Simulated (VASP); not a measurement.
# HfV2 (Fd-3m) in VASP: further runs

HfV2 is run at these levels: PBEsol; tasks: single point.

All numbers are computed with VASP 6.6.1; they aren't measurements. Logs are shortened: lines on timing, memory, paths and dates and some standing lists are left out, and cuts for length are marked.

**1. The cell of the first run**

The structure is cubic, space group Fd-3m (No. 227). The conventional cell has a = 6.917 Å, b = 6.917 Å, c = 6.917 Å, α = 90.00°, β = 90.00°, γ = 90.00°. Within 3.8 Å of Hf (site symmetry -43m) lie 12 V at 2.87 Å and 4 Hf at 3.00 Å. V (site symmetry -3m) has 6 V at 2.45 Å and 6 Hf at 2.87 Å within 3.2 Å.

**2. Single point, PBEsol (13.79 Å³/atom)**

INCAR reads:

```
PREC = Accurate
ENCUT = 500
EDIFF = 1E-6
ISMEAR = 0
SIGMA = 0.1
LREAL = F
LASPH = T
NELM = 120
ALGO = Normal
ISIF = 2
LWAVE = F
LCHARG = T
GGA = PS
LELF = T
LVHAR = T
NBANDS = 45
GGA_COMPAT = F
```

KPOINTS reads:

```
Automatic mesh
0
Gamma
  8 8 8
```

POSCAR reads:

```
HfV2
1.0
    0.0000000000      3.4583865436      3.4583865436
    3.4583865436      0.0000000000      3.4583865436
    3.4583865436      3.4583865436      0.0000000000
Hf V
2 4
Direct
    0.0000000000      0.0000000000      0.0000000000
    0.2500000000      0.2500000000      0.2500000000
    0.6250000000      0.6250000000      0.6250000000
    0.1250000000      0.6250000000      0.6250000000
    0.6250000000      0.6250000000      0.1250000000
    0.6250000000      0.1250000000      0.6250000000
```

Potentials or basis: VASP PAW PBE potentials, release 64 (Hf_pv, V_sv).

Run with:

```sh
$ cat potpaw_PBE.64/Hf_pv/POTCAR potpaw_PBE.64/V_sv/POTCAR > POTCAR
$ mpirun -np 1 vasp_std > vasp.out
```

OUTCAR:

```text
PREC = Accurate
   ENCUT = 500
   EDIFF = 1E-6
   ISMEAR = 0
   LREAL = F
   LASPH = T
   NELM = 120
   ISIF = 2
   GGA = PS

 ion  position               nearest neighbor table
   1  0.000  0.000  0.000-   3 2.87   5 2.87   6 2.87   3 2.87   4 2.87   5 2.87   3 2.87   4 2.87
                             6 2.87   4 2.87   5 2.87   6 2.87   2 3.00   2 3.00   2 3.00   2 3.00
   2  0.250  0.250  0.250-   4 2.87   5 2.87   6 2.87   3 2.87   4 2.87   6 2.87   3 2.87   4 2.87
                             5 2.87   3 2.87   5 2.87   6 2.87   1 3.00   1 3.00   1 3.00   1 3.00
   3  0.625  0.625  0.625-   4 2.45   5 2.45   6 2.45   5 2.45   6 2.45   4 2.45   1 2.87   2 2.87
                             1 2.87   2 2.87   1 2.87   2 2.87
   4  0.125  0.625  0.625-   3 2.45   5 2.45   6 2.45   3 2.45   5 2.45   6 2.45   2 2.87   1 2.87
                             1 2.87   2 2.87   2 2.87   1 2.87
   5  0.625  0.625  0.125-   3 2.45   3 2.45   4 2.45   6 2.45   6 2.45   4 2.45   1 2.87   2 2.87
                             1 2.87   2 2.87   1 2.87   2 2.87
   6  0.625  0.125  0.625-   3 2.45   5 2.45   3 2.45   4 2.45   5 2.45   4 2.45   2 2.87   1 2.87
                             2 2.87   2 2.87   1 2.87   1 2.87

  LATTYP: Found a face centered cubic cell.
 ALAT       =     6.9167730872

  Lattice vectors:

 A1 = (   0.0000000000,   3.4583865436,   3.4583865436)
 A2 = (   3.4583865436,   0.0000000000,   3.4583865436)
 A3 = (   3.4583865436,   3.4583865436,   0.0000000000)

Analysis of symmetry for initial positions (statically):
=====================================================================
 Subroutine PRICEL returns:
 Original cell was already a primitive cell.

 Routine SETGRP: Setting up the symmetry group for a
 face centered cubic supercell.

 Subroutine GETGRP returns: Found 48 space group operations
 (whereof 24 operations were pure point group operations)
 out of a pool of 48 trial point group operations.

The static configuration has the point symmetry T_d .
 The point group associated with its full space group is O_h .

Analysis of symmetry for dynamics (positions and initial velocities):
=====================================================================
 Subroutine PRICEL returns:
 Original cell was already a primitive cell.

 Routine SETGRP: Setting up the symmetry group for a
 face centered cubic supercell.

 Subroutine GETGRP returns: Found 48 space group operations
 (whereof 24 operations were pure point group operations)
 out of a pool of 48 trial point group operations.

The dynamic configuration has the point symmetry T_d .
 The point group associated with its full space group is O_h .

 Subroutine INISYM returns: Found 48 space group operations
 (whereof 24 operations are pure point group operations),
 and found     1 'primitive' translations

[... 109 lines left out ...]
   ISYM   =      2    0-nonsym 1-usesym 2-fastsym
   POTIM  = 0.5000    time-step for ionic-motion
   TEBEG  =    0.0;   TEEND  =   0.0 temperature during run
   PSTRESS=    0.0 pullay stress
   NELECT =      72.0000    total number of electrons
   NUPDOWN=      -1.0000    fix difference up-down
   EMIN   =  10.00;   EMAX   =-10.00  energy-range for DOS
   EFERMI =   0.00;   METHOD = LEGACY
   ISMEAR =     0;   SIGMA  =   0.10  broadening in eV -4-tet -1-fermi 0-gaus
   EFERMI_NEDOS =   21; number of points for ismear=-14 and -15
   IALGO  =     38    algorithm
   IMIX   =      4    mixing-type and parameters
     AMIX     =   0.40;   BMIX     =  1.00
     AMIX_MAG =   1.60;   BMIX_MAG =  1.00
  volume/ion in A,a.u.               =      13.79        93.05
  Fermi-wavevector in a.u.,A,eV,Ry     =   1.563035  2.953709 33.240114  2.443079
  Thomas-Fermi vector in A             =   2.665866
   LORBIT       =      0    0 simple, 1 ext, 2 COOP (PROOUT), +10 PAW based schemes
   GGA     = PS    functional components
   LHFCALC =     F    Hartree Fock is set to
   AEXX    =    0.0000 exact exchange contribution
   IVDW    =     0    specifies the selected vdW correction
   LEPSILON=     F    determine dielectric tensor
   LRPA    =     F    only Hartree local field effects (RPA)
 non-spin polarized calculation
 Gauss-broadening in eV      SIGMA  =   0.10
  energy-cutoff  :      500.00
  volume of cell :       82.73
 maximum number of plane-waves:      2120
   NGX = 17   NGY = 17   NGZ = 17

 number of electron      71.9999991 magnetization

 Free energy of the ion-electron system (eV)
  ---------------------------------------------------
  ext. energy  EPLUGINS =         0.00000000
  ---------------------------------------------------
  free energy    TOTEN  =       -58.58732764 eV

  energy without entropy =      -58.53828526  energy(sigma->0) =      -58.56280645

 E-fermi :   8.8616     XC(G=0): -13.2317

 val. band max:        8.8596798643   @ k =  -0.3750   0.3750   0.1250
 cond. band min:       8.8684664371   @ k =  -0.2500   0.5000   0.2500
 fundamental gap:      0.0087865728
 Fermi energy:         8.8615907893

 k-point     1 :       0.0000    0.0000    0.0000
  band No.  band energies     occupation
      1     -54.2477      2.00000
      2     -53.9110      2.00000
      3     -53.9110      2.00000
      4     -53.9110      2.00000
      5     -29.1750      2.00000
      6     -28.4815      2.00000
[... 1141 lines left out ...]
     44      11.8395      0.00000
     45      12.0179      0.00000

 [... further k-points ...]

------------------------ aborting loop because EDIFF is reached ----------------------------------------

  FORCE on cell =-STRESS in cart. coord.  units (eV):
  Direction    XX          YY          ZZ          XY          YZ          ZX
  --------------------------------------------------------------------------------------
  -------------------------------------------------------------------------------------
  Total       13.0752650     13.0752650     13.0752650     -0.0000000      0.0000000     -0.0000000
  in kB      253.2272786    253.2272786    253.2272786     -0.0000000      0.0000000     -0.0000000
  external PRESSURE =     253.2272786 kB  Pullay stress =       0.0000000 kB

 VOLUME and BASIS-vectors are now :
 -----------------------------------------------------------------------------
  energy-cutoff  :      500.00
  volume of cell :       82.73
      direct lattice vectors                 reciprocal lattice vectors
     0.000000000  3.458386544  3.458386544    -0.144576089  0.144576089  0.144576089
     3.458386544  0.000000000  3.458386544     0.144576089 -0.144576089  0.144576089
     3.458386544  3.458386544  0.000000000     0.144576089  0.144576089 -0.144576089

 POSITION                                       TOTAL-FORCE (eV/Angst)
 -----------------------------------------------------------------------------------
      0.00000      0.00000      0.00000         0.000000      0.000000      0.000000
      1.72919      1.72919      1.72919        -0.000000     -0.000000     -0.000000
      4.32298      4.32298      4.32298        -0.000000     -0.000000      0.000000
      4.32298      2.59379      2.59379        -0.000000     -0.000000      0.000000
      2.59379      2.59379      4.32298        -0.000000     -0.000000      0.000000
      2.59379      4.32298      2.59379        -0.000000     -0.000000      0.000000
 -----------------------------------------------------------------------------------
    total drift:                                0.000000      0.000000      0.000000

  FREE ENERGIE OF THE ION-ELECTRON SYSTEM (eV)
  ---------------------------------------------------
  free  energy   TOTEN  =       -58.5873276372 eV

  energy  without entropy=      -58.5382852575  energy(sigma->0) =      -58.56280645
```

OSZICAR:

```text
N       E                     dE             d eps       ncg     rms          rms(c)
DAV:   1     0.950154135428E+03    0.95015E+03   -0.41197E+04  2650   0.175E+03
DAV:   2    -0.913116228281E+01   -0.95929E+03   -0.94112E+03  2615   0.581E+02
DAV:   3    -0.621772218955E+02   -0.53046E+02   -0.51423E+02  3500   0.137E+02
DAV:   4    -0.638229865379E+02   -0.16458E+01   -0.16185E+01  3108   0.214E+01
DAV:   5    -0.638576844889E+02   -0.34698E-01   -0.34635E-01  3114   0.329E+00    0.106E+02
DAV:   6    -0.618433664055E+02    0.20143E+01   -0.59155E+01  3408   0.413E+01    0.254E+01
DAV:   7    -0.621702090657E+02   -0.32684E+00   -0.63035E+01  3355   0.320E+01    0.634E+01
DAV:   8    -0.585613498746E+02    0.36089E+01   -0.22831E+01  3332   0.208E+01    0.866E+00
DAV:   9    -0.585888009465E+02   -0.27451E-01   -0.42524E-01  3301   0.314E+00    0.881E-01
DAV:  10    -0.585874182815E+02    0.13827E-02   -0.17577E-02  3300   0.606E-01    0.166E-01
DAV:  11    -0.585873834352E+02    0.34846E-04   -0.94438E-04  3394   0.203E-01    0.233E-01
DAV:  12    -0.585873287299E+02    0.54705E-04   -0.14562E-04  3402   0.452E-02    0.318E-02
DAV:  13    -0.585873288522E+02   -0.12228E-06   -0.50535E-05  2861   0.222E-02    0.128E-02
DAV:  14    -0.585873277967E+02    0.10555E-05   -0.21791E-06  2378   0.748E-03    0.529E-03
DAV:  15    -0.585873276372E+02    0.15948E-06   -0.14112E-06  2104   0.422E-03
   1 F= -.58587328E+02 E0= -.58562806E+02  d E =-.490424E-01
```

It took 2.2 min on 1 thread of AMD EPYC 7R13 (Zen 3), shared host; peak memory 0.22 GiB.

Results:

| Item | Value |
| --- | --- |
| Free energy | -58.5873 eV |
| Pressure | 25.3 GPa |
| Band gap on the k mesh | zero (bands 36 and 37 overlap by 1.10 eV) |

Caveat: the cell stands under pressure; the PAW data sets were made with another functional, which shifts forces and pressure a little; spin-orbit coupling is left out, which moves the levels of the heavy elements.

**3. Single point, PBEsol (14.26 Å³/atom)**

This run uses another cell than the first one, of 14.26 Å³/atom.

INCAR reads:

```
SYSTEM = HfV2
PREC = Accurate ; ENCUT = 500
EDIFF = 1E-6 ; ISMEAR = 0
SIGMA = 0.1 ; LREAL = .False.
LASPH = .True. ; NELM = 120
ALGO = Normal ; ISIF = 2
LWAVE = .False. ; LCHARG = .True.
GGA = PS ; LELF = .True.
LVHAR = .True. ; NBANDS = 45
GGA_COMPAT = .False.
```

KPOINTS reads:

```
regular mesh
0
Gamma
  8 8 8
  0 0 0
```

Changes to POSCAR since step 2:

```diff
@@ -2,5 +2,5 @@
 1.0
-    0.0000000000      3.4583865436      3.4583865436
-    3.4583865436      0.0000000000      3.4583865436
-    3.4583865436      3.4583865436      0.0000000000
+    0.0000000000      3.4972480721      3.4972480721
+    3.4972480721      0.0000000000      3.4972480721
+    3.4972480721      3.4972480721      0.0000000000
 Hf V
```

Potentials or basis: VASP PAW PBE potentials, release 64 (Hf_pv, V_sv).

Run with:

```sh
$ cat potpaw_PBE.64/Hf_pv/POTCAR potpaw_PBE.64/V_sv/POTCAR > POTCAR
$ mpirun -np 1 vasp_std > vasp.out
```

It took 2.1 min on 1 thread of AMD EPYC 7R13 (Zen 3), shared host; peak memory 0.22 GiB.

Results (log left out):

| Item | Value |
| --- | --- |
| Free energy | -58.9651 eV |
| Pressure | 17.5 GPa |
| Band gap on the k mesh | zero (bands 36 and 37 overlap by 1.01 eV) |

Levels at points of the mesh, in eV from the Fermi level:
```csv
k point,band 32,band 33,band 34,band 35,band 36,band 37,band 38,band 39,band 40,band 41
"(0.00, 0.00, 0.00)",-0.91,-0.48,-0.48,0.64,0.64,0.64,1.79,1.79,1.79,2.24
"(0.50, 0.00, 0.00)",-0.65,-0.45,-0.45,-0.44,0.10,0.10,0.15,2.23,2.23,2.33
"(0.50, 0.50, 0.00)",-0.99,-0.55,-0.55,-0.32,-0.32,-0.12,-0.12,0.61,0.61,2.24
```

Caveat: the cell stands under pressure; the PAW data sets were made with another functional, which shifts forces and pressure a little; spin-orbit coupling is left out, which moves the levels of the heavy elements.
